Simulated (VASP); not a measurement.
# ZnWO4 (P2/c) in VASP: single point with PBEsol

Aim: the single point of ZnWO4 with PBEsol.

Everything below comes from runs of VASP 6.6.1. Logs are shortened: lines on timing, memory, paths and dates and some standing lists are left out, and cuts for length are marked.

### 1 The cell of the first run

It takes space group P2/c (No. 13, monoclinic). The conventional cell has a = 4.665 Å, b = 5.716 Å, c = 4.908 Å, α = 90.00°, β = 90.58°, γ = 90.00°. Zn (site symmetry 2) has 6 O at 2.03 to 2.20 Å within 2.7 Å. W (site symmetry 2) has 6 O at 1.80 to 2.13 Å within 2.4 Å. O (site symmetry 1) has 2 W at 1.91 to 2.13 Å and 1 Zn at 2.03 Å and 1 O at 2.45 Å within 2.5 Å. O (site symmetry 1) has 1 W at 1.80 Å and 2 Zn at 2.06 to 2.20 Å within 2.4 Å.

### 2 Single point, PBEsol

INCAR reads:

```
PREC = Accurate ; ENCUT = 520
EDIFF = 1E-6 ; ISMEAR = 0
SIGMA = 0.02 ; LREAL = F
LASPH = T ; NELM = 60
ALGO = Normal ; ISIF = 2
LWAVE = F ; LCHARG = F
GGA = PS ; NBANDS = 62
```

KPOINTS reads:

```
regular mesh
0
Gamma
  6 4 6
```

POSCAR reads:

```
ZnWO4
1.0
    4.6649111560      0.0000000000      0.0014465626
    0.0000000000      5.7158291293      0.0000000000
   -0.0510887043      0.0000000000      4.9078360786
Zn W O
2 2 8
Direct
    0.5000000000      0.6778975153      0.2500000000
    0.5000000000      0.3221024847      0.7500000000
    0.0000000000      0.1813413374      0.2500000000
    0.0000000000      0.8186586626      0.7500000000
    0.2169737313      0.1057304029      0.9348343061
    0.7830262687      0.1057304029      0.5651656939
    0.7830262687      0.8942695971      0.0651656939
    0.2169737313      0.8942695971      0.4348343061
    0.2573792102      0.3760656397      0.4029802294
    0.7426207898      0.3760656397      0.0970197706
    0.7426207898      0.6239343603      0.5970197706
    0.2573792102      0.6239343603      0.9029802294
```

Potentials or basis: VASP PAW PBE potentials, release 64 (Zn, W_sv, O).

Launch:

```sh
> cat potpaw_PBE.64/Zn/POTCAR potpaw_PBE.64/W_sv/POTCAR potpaw_PBE.64/O/POTCAR > POTCAR
> mpirun -np 1 vasp_std > vasp.out
```

OUTCAR:

```text
PREC = Accurate
   ENCUT = 520
   EDIFF = 1E-6
   ISMEAR = 0
   LREAL = F
   LASPH = T
   NELM = 60
   ISIF = 2
   GGA = PS

 ion  position               nearest neighbor table
   1  0.500  0.678  0.250-   7 2.03   8 2.03  11 2.06  12 2.06   9 2.20  10 2.20
   2  0.500  0.322  0.750-   5 2.03   6 2.03   9 2.06  10 2.06  11 2.20  12 2.20
   3  0.000  0.181  0.250-   9 1.80  10 1.80   5 1.91   6 1.91   7 2.13   8 2.13   4 3.21   4 3.21

   4  0.000  0.819  0.750-  11 1.80  12 1.80   7 1.91   8 1.91   5 2.13   6 2.13   3 3.21   3 3.21

   5  0.217  0.106  0.935-   3 1.91   2 2.03   4 2.13
   6  0.783  0.106  0.565-   3 1.91   2 2.03   4 2.13
   7  0.783  0.894  0.065-   4 1.91   1 2.03   3 2.13
   8  0.217  0.894  0.435-   4 1.91   1 2.03   3 2.13
   9  0.257  0.376  0.403-   3 1.80   2 2.06   1 2.20
  10  0.743  0.376  0.097-   3 1.80   2 2.06   1 2.20
  11  0.743  0.624  0.597-   4 1.80   1 2.06   2 2.20
  12  0.257  0.624  0.903-   4 1.80   1 2.06   2 2.20

  LATTYP: Found a simple monoclinic cell.
 ALAT       =     4.6649113803
 B/A-ratio  =     1.2252813962
 C/A-ratio  =     1.0521318795
 COS(beta)  =    -0.0100989771

  Lattice vectors:

 A1 = (   4.6649111560,   0.0000000000,   0.0014465626)
 A2 = (   0.0000000000,   5.7158291293,   0.0000000000)
 A3 = (  -0.0510887043,   0.0000000000,   4.9078360786)

Analysis of symmetry for initial positions (statically):
=====================================================================
 Subroutine PRICEL returns:
 Original cell was already a primitive cell.

 Routine SETGRP: Setting up the symmetry group for a
 simple monoclinic supercell.

 Subroutine GETGRP returns: Found  4 space group operations
 (whereof  2 operations were pure point group operations)
 out of a pool of  4 trial point group operations.

The static configuration has the point symmetry S_2 .
 The point group associated with its full space group is C_2h.

Analysis of symmetry for dynamics (positions and initial velocities):
=====================================================================
 Subroutine PRICEL returns:
 Original cell was already a primitive cell.

 Routine SETGRP: Setting up the symmetry group for a
 simple monoclinic supercell.

 Subroutine GETGRP returns: Found  4 space group operations
 (whereof  2 operations were pure point group operations)
 out of a pool of  4 trial point group operations.
[... 126 lines left out ...]
   IBRION =     -1    ionic relax: 0-MD 1-quasi-New 2-CG
   NFREE  =      0    steps in history (QN), initial steepest desc. (CG)
   ISIF   =      2    stress and relaxation
   ISYM   =      2    0-nonsym 1-usesym 2-fastsym
   POTIM  = 0.5000    time-step for ionic-motion
   TEBEG  =    0.0;   TEEND  =   0.0 temperature during run
   PSTRESS=    0.0 pullay stress
   NELECT =     100.0000    total number of electrons
   NUPDOWN=      -1.0000    fix difference up-down
   EMIN   =  10.00;   EMAX   =-10.00  energy-range for DOS
   EFERMI =   0.00;   METHOD = LEGACY
   ISMEAR =     0;   SIGMA  =   0.02  broadening in eV -4-tet -1-fermi 0-gaus
   EFERMI_NEDOS =   21; number of points for ismear=-14 and -15
   IALGO  =     38    algorithm
   IMIX   =      4    mixing-type and parameters
     AMIX     =   0.40;   BMIX     =  1.00
     AMIX_MAG =   1.60;   BMIX_MAG =  1.00
  volume/ion in A,a.u.               =      10.91        73.59
  Fermi-wavevector in a.u.,A,eV,Ry     =   1.496707  2.828366 30.478847  2.240132
  Thomas-Fermi vector in A             =   2.608689
   LORBIT       =      0    0 simple, 1 ext, 2 COOP (PROOUT), +10 PAW based schemes
   GGA     = PS    functional components
   LHFCALC =     F    Hartree Fock is set to
   AEXX    =    0.0000 exact exchange contribution
   IVDW    =     0    specifies the selected vdW correction
   LEPSILON=     F    determine dielectric tensor
   LRPA    =     F    only Hartree local field effects (RPA)
 non-spin polarized calculation
 Gauss-broadening in eV      SIGMA  =   0.02
  energy-cutoff  :      520.00
  volume of cell :      130.86
 maximum number of plane-waves:      3584
   NGX = 17   NGY = 21   NGZ = 19

 number of electron     100.0000000 magnetization

 number of electron      99.9999976 magnetization

 Free energy of the ion-electron system (eV)
  ---------------------------------------------------
  ext. energy  EPLUGINS =         0.00000000
  ---------------------------------------------------
  free energy    TOTEN  =       -95.87275948 eV

  energy without entropy =      -95.87275948  energy(sigma->0) =      -95.87275948

 E-fermi :   2.9941     XC(G=0): -11.7120

 val. band max:        2.8042768315   @ k =   0.0000   0.2500   0.3333
 cond. band min:       5.6645692194   @ k =   0.0000   0.5000   0.0000
 fundamental gap:      2.8602923878
 Fermi energy:         2.9940583086

 k-point     1 :       0.0000    0.0000    0.0000
  band No.  band energies     occupation
      1     -71.3895      2.00000
      2     -71.3812      2.00000
      3     -35.7834      2.00000
      4     -35.7494      2.00000
      5     -35.7168      2.00000
      6     -35.6499      2.00000
[... 1549 lines left out ...]
     61      11.6234      0.00000
     62      12.2042      0.00000

 [... further k-points ...]
[... 5 lines left out ...]
  --------------------------------------------------------------------------------------
  -------------------------------------------------------------------------------------
  Total        1.8948364      1.4503110      1.8545363      0.0000000      0.0000000      0.0997576
  in kB       23.1989453     17.7565117     22.7055417      0.0000000      0.0000000      1.2213568
  external PRESSURE =      21.2203329 kB  Pullay stress =       0.0000000 kB

 VOLUME and BASIS-vectors are now :
 -----------------------------------------------------------------------------
  energy-cutoff  :      520.00
  volume of cell :      130.86
      direct lattice vectors                 reciprocal lattice vectors
     4.664911156  0.000000000  0.001446563     0.214365663  0.000000000  0.002231465
     0.000000000  5.715829129  0.000000000     0.000000000  0.174952746  0.000000000
    -0.051088704  0.000000000  4.907836079    -0.000063183  0.000000000  0.203755129

 POSITION                                       TOTAL-FORCE (eV/Angst)
 -----------------------------------------------------------------------------------
      2.31968      3.87475      1.22768        -0.000000     -0.015606      0.000000
      2.29414      1.84108      3.68160        -0.000000      0.015606      0.000000
     -0.01277      1.03652      1.22696        -0.000000     -0.318566      0.000000
     -0.03832      4.67931      3.68088        -0.000000      0.318566     -0.000000
      0.96440      0.60434      4.58833         0.119708     -0.019255     -0.144481
      3.62387      0.60434      2.77487        -0.119708     -0.019255      0.144481
      3.64942      5.11149      0.32096        -0.119708      0.019255      0.144481
      0.98995      5.11149      2.13441         0.119708      0.019255     -0.144481
      1.18006      2.14953      1.97813         0.217756      0.227561      0.129537
      3.45930      2.14953      0.47723        -0.217756      0.227561     -0.129537
      3.43376      3.56630      2.93115        -0.217756     -0.227561     -0.129537
      1.15452      3.56630      4.43205         0.217756     -0.227561      0.129537
 -----------------------------------------------------------------------------------
    total drift:                                0.000000      0.000000     -0.000000

  FREE ENERGIE OF THE ION-ELECTRON SYSTEM (eV)
  ---------------------------------------------------
  free  energy   TOTEN  =       -95.8727594832 eV

  energy  without entropy=      -95.8727594832  energy(sigma->0) =      -95.87275948
```

stdout:

```text
POSCAR found type information on POSCAR ZnW O
 POSCAR found :  3 types and      12 ions
 scaLAPACK will be used
 -----------------------------------------------------------------------------
|                                                                             |
|                                                                             |
|     You enforced a specific xc type in the INCAR file but a different       |
|     I HOPE YOU KNOW WHAT YOU ARE DOING!                                     |
|                                                                             |
 -----------------------------------------------------------------------------

 LDA part: xc-table for (Slater+PW92), standard interpolation
 POSCAR, INCAR and KPOINTS ok, starting setup
 FFT: planning ... GRIDC
 FFT: planning ... GRID_SOFT
 FFT: planning ... GRID
 WAVECAR not read
 entering main loop
```

It took 8.4 min on 1 thread of Intel Xeon Platinum 8488C (Sapphire Rapids), shared host; peak memory 0.51 GiB.

Results:

| Property | Result |
| --- | --- |
| Free energy | -95.8728 eV |
| Pressure | 2.1 GPa |
| Largest force | 0.341 eV/Å |
| Band gap on the k mesh | 2.86 eV (least direct gap 2.88 eV) |

Forces in eV/Å, atoms in the order of the input:
```
Zn   0.000 -0.016  0.000
Zn   0.000  0.016  0.000
W    0.000 -0.319  0.000
W    0.000  0.319  0.000
O    0.120 -0.019 -0.144
O   -0.120 -0.019  0.144
O   -0.120  0.019  0.144
O    0.120  0.019 -0.144
O    0.218  0.228  0.130
O   -0.218  0.228 -0.130
O   -0.218 -0.228 -0.130
O    0.218 -0.228  0.130
```

Stress tensor (GPa, compression positive):
```
2.32 0.00 0.12
0.00 1.78 0.00
0.12 0.00 2.27
```

Caveat: the PAW data sets were made with another functional, which shifts forces and pressure a little; spin-orbit coupling is left out, which moves the levels of the heavy elements.
